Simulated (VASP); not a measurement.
# VSe2 (P-3m1) in VASP: single point with PBEsol+U

Aim: the single point of VSe2 with PBEsol+U.

Program: VASP 6.6.1. These are calculated values, not measurements. Logs are shortened: lines on timing, memory, paths and dates and some standing lists are left out, and cuts for length are marked.

## Step 1: The cell of the first run

The structure is trigonal, space group P-3m1 (No. 164). Conventional cell: a = 3.355 Å, b = 3.355 Å, c = 6.134 Å, α = 90.00°, β = 90.00°, γ = 120.00°. V (site symmetry -3m) has 6 Se at 2.47 Å and 6 V at 3.36 Å within 3.4 Å. Se (site symmetry 3m) has 3 V at 2.47 Å and 6 Se at 3.36 Å within 3.4 Å.

## Step 2: Single point, PBEsol+U, collinear spin, ferromagnetic start

Contents of INCAR:

```
SYSTEM = VSe2
PREC = Accurate
ENCUT = 500
EDIFF = 1E-6
ISMEAR = 0
SIGMA = 0.05
LREAL = .FALSE.
LASPH = .TRUE.
NELM = 200
ALGO = Normal
ISIF = 2
LWAVE = .FALSE.
LCHARG = .TRUE.
ISPIN = 2
MAGMOM = 2 0 0
LORBIT = 11
NUPDOWN = 2.0
LMAXMIX = 4
LDAU = .TRUE.
LDAUTYPE = 2
LDAUL = 2 -1
LDAUU = 6 0
LDAUJ = 0 0
LDAUPRINT = 1
GGA = PS
LELF = .TRUE.
LVHAR = .TRUE.
NBANDS = 24
GGA_COMPAT = .FALSE.
```

Contents of KPOINTS:

```
regular mesh
0
G
  7 7 3
  0 0 0
```

Contents of POSCAR:

```
VSe2
1.0
    3.3550015500      0.0000000000      0.0000000000
   -1.6775007700      2.9055165700      0.0000000000
    0.0000000000      0.0000000000      6.1339990500
V Se
1 2
Direct
    0.0000000000      0.0000000000      0.0000000000
    0.3333333333      0.6666666667      0.2500000000
    0.6666666667      0.3333333333      0.7500000000
```

Potentials or basis: VASP PAW PBE potentials, release 64 (V_sv, Se).

On the command line:

```
$ cat potpaw_PBE.64/V_sv/POTCAR potpaw_PBE.64/Se/POTCAR > POTCAR
$ mpirun -np 1 vasp_std > vasp.out
```

OUTCAR:

```text
SYSTEM = VSe2
   PREC = Accurate
   ENCUT = 500
   EDIFF = 1E-6
   ISMEAR = 0
   LREAL = .FALSE.
   LASPH = .TRUE.
   NELM = 200
   ISIF = 2
   ISPIN = 2
   LORBIT = 11
   NUPDOWN = 2.0
   GGA = PS

 ion  position               nearest neighbor table
   1  0.000  0.000  0.000-   2 2.47   3 2.47   2 2.47   3 2.47   3 2.47   2 2.47
   2  0.333  0.667  0.250-   1 2.47   1 2.47   1 2.47
   3  0.667  0.333  0.750-   1 2.47   1 2.47   1 2.47

  LATTYP: Found a hexagonal cell.
 ALAT       =     3.3550015500
 C/A-ratio  =     1.8283148185

  Lattice vectors:

 A1 = (   3.3550015500,   0.0000000000,   0.0000000000)
 A2 = (  -1.6775007700,   2.9055165700,   0.0000000000)
 A3 = (   0.0000000000,   0.0000000000,   6.1339990500)

Analysis of symmetry for initial positions (statically):
=====================================================================
 Subroutine PRICEL returns:
 Original cell was already a primitive cell.

 Routine SETGRP: Setting up the symmetry group for a
 hexagonal supercell.

 Subroutine GETGRP returns: Found 12 space group operations
 (whereof 12 operations were pure point group operations)
 out of a pool of 24 trial point group operations.

The static configuration has the point symmetry D_3d.

Analysis of symmetry for dynamics (positions and initial velocities):
=====================================================================
 Subroutine PRICEL returns:
 Original cell was already a primitive cell.

 Routine SETGRP: Setting up the symmetry group for a
 hexagonal supercell.

 Subroutine GETGRP returns: Found 12 space group operations
 (whereof 12 operations were pure point group operations)
 out of a pool of 24 trial point group operations.

The dynamic configuration has the point symmetry D_3d.

Analysis of structural, dynamic, and magnetic symmetry:
=====================================================================
 Subroutine PRICEL returns:
 Original cell was already a primitive cell.

 Routine SETGRP: Setting up the symmetry group for a
 hexagonal supercell.

 Subroutine GETGRP returns: Found 12 space group operations
 (whereof 12 operations were pure point group operations)
 out of a pool of 24 trial point group operations.

The overall configuration has the point symmetry D_3d.

 Subroutine INISYM returns: Found 12 space group operations
 (whereof 12 operations are pure point group operations),
 and found     1 'primitive' translations

----------------------------------------------------------------------------------------

                                     Primitive cell

  volume of cell :      59.7943

  direct lattice vectors                    reciprocal lattice vectors
     3.355001550  0.000000000  0.000000000     0.298062455  0.172086438  0.000000000
    -1.677500770  2.905516570  0.000000000     0.000000000  0.344172878  0.000000000
     0.000000000  0.000000000  6.133999050     0.000000000  0.000000000  0.163025783

  length of vectors
     3.355001550  3.355001546  6.133999050     0.344172878  0.344172878  0.163025783

  position of ions in fractional coordinates (direct lattice)
     0.000000000  0.000000000  0.000000000
     0.333333333  0.666666667  0.250000000
     0.666666667  0.333333333  0.750000000

  ion indices of the primitive-cell ions
   primitive index   ion index
                 1           1
                 2           2
                 3           3

----------------------------------------------------------------------------------------

 KPOINTS: regular mesh

Automatic generation of k-mesh.
 Grid dimensions read from file:
 generate k-points for:    7    7    3

 Generating k-lattice:

  Cartesian coordinates                     Fractional coordinates (reciprocal lattice)
     0.042580351  0.024583777  0.000000000     0.142857143 -0.000000000  0.000000000
     0.000000000  0.049167554  0.000000000     0.000000000  0.142857143  0.000000000
     0.000000000  0.000000000  0.054341928     0.000000000  0.000000000  0.333333333

  Length of vectors
     0.049167554  0.049167554  0.054341928

  Shift w.r.t. Gamma in fractional coordinates (k-lattice)
     0.000000000  0.000000000  0.000000000

 Subroutine IBZKPT returns following result:
 ===========================================

 Found     20 irreducible k-points:

 Following reciprocal coordinates:
            Coordinates               Weight
  0.000000  0.000000  0.000000      1.000000
  0.142857  0.000000  0.000000      6.000000
  0.285714  0.000000  0.000000      6.000000
  0.428571  0.000000  0.000000      6.000000
  0.142857  0.142857  0.000000      6.000000
  0.285714  0.142857  0.000000     12.000000
[... 12 lines left out ...]
  0.428571  0.142857  0.333333     12.000000
  0.285714  0.285714  0.333333     12.000000
   k-points           NKPTS =     20   k-points in BZ     NKDIM =     20   number of bands    NBANDS=     24
   number of dos      NEDOS =    301   number of ions     NIONS =      3
   total plane-waves  NPLWV =  27648
   dimension x,y,z NGX =    24 NGY =   24 NGZ =   48
   dimension x,y,z NGXF=    48 NGYF=   48 NGZF=   96
   ions per type =               1   2
   NGX,Y,Z   is equivalent  to a cutoff of  11.89, 11.89, 13.01 a.u.
   NGXF,Y,Z  is equivalent  to a cutoff of  23.78, 23.78, 26.02 a.u.
 SYSTEM =  VSe2
   PREC   = accura    normal or accurate (medium, high low for compatibility)
   ISTART =      0    job   : 0-new  1-cont  2-samecut
   ICHARG =      2    charge: 1-file 2-atom 10-const
   ISPIN  =      2    spin polarized calculation?
   LNONCOLLINEAR =      F non collinear calculations
   LSORBIT =      F    spin-orbit coupling
   LASPH  =      T    aspherical Exc in radial PAW
   ENCUT  =  500.0 eV  36.75 Ry    6.06 a.u.   6.12  6.12 11.18*2*pi/ulx,y,z
   NELM   =    200;   NELMIN=  2; NELMDL= -5     # of ELM steps
   EDIFF  = 0.1E-05   stopping-criterion for ELM
   LREAL  =      F    real-space projection
   EDIFFG = 0.1E-04   stopping-criterion for IOM
   NSW    =      0    number of steps for IOM
   IBRION =     -1    ionic relax: 0-MD 1-quasi-New 2-CG
   NFREE  =      0    steps in history (QN), initial steepest desc. (CG)
   ISIF   =      2    stress and relaxation
   ISYM   =      2    0-nonsym 1-usesym 2-fastsym
   POTIM  = 0.5000    time-step for ionic-motion
   TEBEG  =    0.0;   TEEND  =   0.0 temperature during run
   PSTRESS=    0.0 pullay stress
   NELECT =      25.0000    total number of electrons
   NUPDOWN=       2.0000    fix difference up-down
   EMIN   =  10.00;   EMAX   =-10.00  energy-range for DOS
   EFERMI =   0.00;   METHOD = LEGACY
   ISMEAR =     0;   SIGMA  =   0.05  broadening in eV -4-tet -1-fermi 0-gaus
   EFERMI_NEDOS =   21; number of points for ismear=-14 and -15
   IALGO  =     38    algorithm
   IMIX   =      4    mixing-type and parameters
     AMIX     =   0.40;   BMIX     =  1.00
     AMIX_MAG =   1.60;   BMIX_MAG =  1.00
  volume/ion in A,a.u.               =      19.93       134.50
  Fermi-wavevector in a.u.,A,eV,Ry     =   1.224151  2.313309 20.388944  1.498545
  Thomas-Fermi vector in A             =   2.359236
   LORBIT       =     11    0 simple, 1 ext, 2 COOP (PROOUT), +10 PAW based schemes
 LDA+U is selected, type is set to LDAUTYPE =  2
   angular momentum for each species LDAUL =     2   -1
   U (eV)           for each species LDAUU =   6.0  0.0
   J (eV)           for each species LDAUJ =   0.0  0.0
   GGA     = PS    functional components
   LHFCALC =     F    Hartree Fock is set to
   AEXX    =    0.0000 exact exchange contribution
   IVDW    =     0    specifies the selected vdW correction
   LEPSILON=     F    determine dielectric tensor
   LRPA    =     F    only Hartree local field effects (RPA)
 spin polarized calculation
 Gauss-broadening in eV      SIGMA  =   0.05
  energy-cutoff  :      500.00
  volume of cell :       59.79
 maximum number of plane-waves:      1531
   NGX = 13   NGY = 13   NGZ = 23

atom =   1  type =  1  l = 2

 onsite density matrix

spin component  1

  0.6390 -0.0000 -0.0000  0.2637 -0.0000
 -0.0000  0.5601 -0.0000  0.0000  0.2637
 -0.0000 -0.0000  0.0910 -0.0000 -0.0000
  0.2637  0.0000 -0.0000  0.5601  0.0000
 -0.0000  0.2637 -0.0000  0.0000  0.6390

spin component  2

  0.0895  0.0000 -0.0000 -0.0836 -0.0000
  0.0000  0.1621  0.0000  0.0000 -0.0836
 -0.0000  0.0000  0.0504  0.0000 -0.0000
 -0.0836  0.0000  0.0000  0.1621 -0.0000
 -0.0000 -0.0836 -0.0000 -0.0000  0.0895

 occupancies and eigenvectors

  o =  0.0347  v =  0.0000  0.0000  0.0000  0.0000  0.0000  0.4666 -0.4552  0.0000  0.3061 -0.6938      0.0000  0.0000  0.0000  0.0000  0.0000  0.0000  0.0000  0.0000  0.0000  0.0000
  o =  0.0347  v =  0.0000  0.0000  0.0000  0.0000  0.0000  0.6938  0.3061  0.0000  0.4552  0.4666      0.0000  0.0000  0.0000  0.0000  0.0000  0.0000  0.0000  0.0000  0.0000  0.0000
  o =  0.0504  v =  0.0000  0.0000  0.0000  0.0000  0.0000  0.0000  0.0000 -1.0000  0.0000  0.0000      0.0000  0.0000  0.0000  0.0000  0.0000  0.0000  0.0000  0.0000  0.0000  0.0000
  o =  0.0910  v = -0.0000  0.0000 -1.0000  0.0000 -0.0000  0.0000  0.0000  0.0000  0.0000  0.0000      0.0000  0.0000  0.0000  0.0000  0.0000  0.0000  0.0000  0.0000  0.0000  0.0000
  o =  0.2169  v =  0.0000  0.0000  0.0000  0.0000  0.0000  0.3061  0.6938 -0.0000 -0.4666 -0.4552      0.0000  0.0000  0.0000  0.0000  0.0000  0.0000  0.0000  0.0000  0.0000  0.0000
  o =  0.2169  v =  0.0000  0.0000  0.0000  0.0000  0.0000 -0.4552  0.4666  0.0000  0.6938 -0.3061      0.0000  0.0000  0.0000  0.0000  0.0000  0.0000  0.0000  0.0000  0.0000  0.0000
  o =  0.3329  v =  0.3642  0.6287 -0.0000 -0.4228 -0.5416  0.0000  0.0000  0.0000  0.0000  0.0000      0.0000  0.0000  0.0000  0.0000  0.0000  0.0000  0.0000  0.0000  0.0000  0.0000
  o =  0.3329  v =  0.5416 -0.4228 -0.0000 -0.6287  0.3642  0.0000  0.0000  0.0000  0.0000  0.0000      0.0000  0.0000  0.0000  0.0000  0.0000  0.0000  0.0000  0.0000  0.0000  0.0000
  o =  0.8662  v =  0.4228 -0.5416 -0.0000  0.3642 -0.6287  0.0000  0.0000  0.0000  0.0000  0.0000      0.0000  0.0000  0.0000  0.0000  0.0000  0.0000  0.0000  0.0000  0.0000  0.0000
  o =  0.8662  v = -0.6287 -0.3642  0.0000 -0.5416 -0.4228  0.0000  0.0000  0.0000  0.0000  0.0000      0.0000  0.0000  0.0000  0.0000  0.0000  0.0000  0.0000  0.0000  0.0000  0.0000

 number of electron      25.0000003 magnetization       2.0000001

 Free energy of the ion-electron system (eV)
  ---------------------------------------------------
  ext. energy  EPLUGINS =         0.00000000
  ---------------------------------------------------
  free energy    TOTEN  =       -14.33873319 eV

  energy without entropy =      -14.33490288  energy(sigma->0) =      -14.33681803

 E-fermi :   4.4054     XC(G=0): -10.5172

 val. band max:        4.7878867124   @ k =   0.1429   0.0000   0.3333
 cond. band min:       4.4291028543   @ k =   0.0000   0.4286   0.3333
 fundamental gap:     -0.3587838581
 Fermi energy:         4.9650724267

 spin component 1

 k-point     1 :       0.0000    0.0000    0.0000
  band No.  band energies     occupation
      1     -59.8272      1.00000
      2     -34.0474      1.00000
      3     -33.6541      1.00000
      4     -33.6541      1.00000
      5      -9.3229      1.00000
      6      -7.8505      1.00000
[... 529 lines left out ...]
     23      16.7922      0.00000
     24      17.4919      0.00000
 Fermi energy:         4.4054243983

 spin component 2

 k-point     1 :       0.0000    0.0000    0.0000
  band No.  band energies     occupation
      1     -57.9380      1.00000
      2     -32.6116      1.00000
      3     -31.5555      1.00000
      4     -31.5555      1.00000
      5      -9.2756      1.00000
      6      -7.8631      1.00000
[... 529 lines left out ...]
     23      17.0373      0.00000
     24      17.9569      0.00000

------------------------ aborting loop because EDIFF is reached ----------------------------------------

  FORCE on cell =-STRESS in cart. coord.  units (eV):
  Direction    XX          YY          ZZ          XY          YZ          ZX
  --------------------------------------------------------------------------------------
  -------------------------------------------------------------------------------------
  Total        4.3573742      4.3573742      4.0004541      0.0000000      0.0000000     -0.0000000
  in kB      116.7550443    116.7550442    107.1914352      0.0000002      0.0000000     -0.0000000
  external PRESSURE =     113.5671746 kB  Pullay stress =       0.0000000 kB

 VOLUME and BASIS-vectors are now :
 -----------------------------------------------------------------------------
  energy-cutoff  :      500.00
  volume of cell :       59.79
      direct lattice vectors                 reciprocal lattice vectors
     3.355001550  0.000000000  0.000000000     0.298062455  0.172086438  0.000000000
    -1.677500770  2.905516570  0.000000000     0.000000000  0.344172878  0.000000000
     0.000000000  0.000000000  6.133999050     0.000000000  0.000000000  0.163025783

 POSITION                                       TOTAL-FORCE (eV/Angst)
 -----------------------------------------------------------------------------------
      0.00000      0.00000      0.00000        -0.000000      0.000000      0.000000
      0.00000      1.93701      1.53350        -0.000000      0.000000      1.365238
      1.67750      0.96851      4.60050         0.000000      0.000000     -1.365238
 -----------------------------------------------------------------------------------
    total drift:                               -0.000000      0.000000      0.000000

  FREE ENERGIE OF THE ION-ELECTRON SYSTEM (eV)
  ---------------------------------------------------
  free  energy   TOTEN  =       -14.3387331859 eV

  energy  without entropy=      -14.3349028814  energy(sigma->0) =      -14.33681803

 total charge

# of ion       s       p       d       tot
------------------------------------------
    1        2.258   6.228   3.016  11.502
    2        1.482   2.358   0.043   3.883
    3        1.482   2.358   0.043   3.883
--------------------------------------------------
tot          5.222  10.943   3.102  19.268

 magnetization (x)

# of ion       s       p       d       tot
------------------------------------------
    1        0.023   0.021   1.927   1.971
    2       -0.000  -0.051   0.006  -0.045
    3       -0.000  -0.051   0.006  -0.045
--------------------------------------------------
tot          0.022  -0.081   1.940   1.881
```

Wall time 2.1 min (1 thread of Intel Xeon 8259CL, shared host); peak memory 0.21 GiB.

What came out:

| Item | Value |
| --- | --- |
| Free energy | -14.3387 eV |
| Pressure | 11.4 GPa |
| Largest force | 1.365 eV/Å |
| Net moment | 2.00 μB per cell |
| Site moments | V +1.97; Se -0.04 μB |
| Valence electrons inside the program's atomic spheres | V 11.50; Se 3.88 |

Forces in eV/Å, atoms in the order of the input:
```
V    0.000  0.000  0.000
Se   0.000  0.000  1.365
Se   0.000  0.000 -1.365
```

Eigenvalues of the final occupation matrices:
| site | spin | trace | eigenvalues |
| --- | --- | --- | --- |
| site 1 d | 1 | 2.49 | 0.09 0.33 0.33 0.87 0.87 |
| site 1 d | 2 | 0.55 | 0.03 0.03 0.05 0.22 0.22 |

Caveat: the cell stands under pressure; the PAW data sets were made with another functional, which shifts forces and pressure a little; this functional lacks dispersion, which binds layers or chains, so the pressure and a relaxed spacing across them are unreliable; the total moment is fixed, so each spin has its own Fermi level and the state may be an excited one.
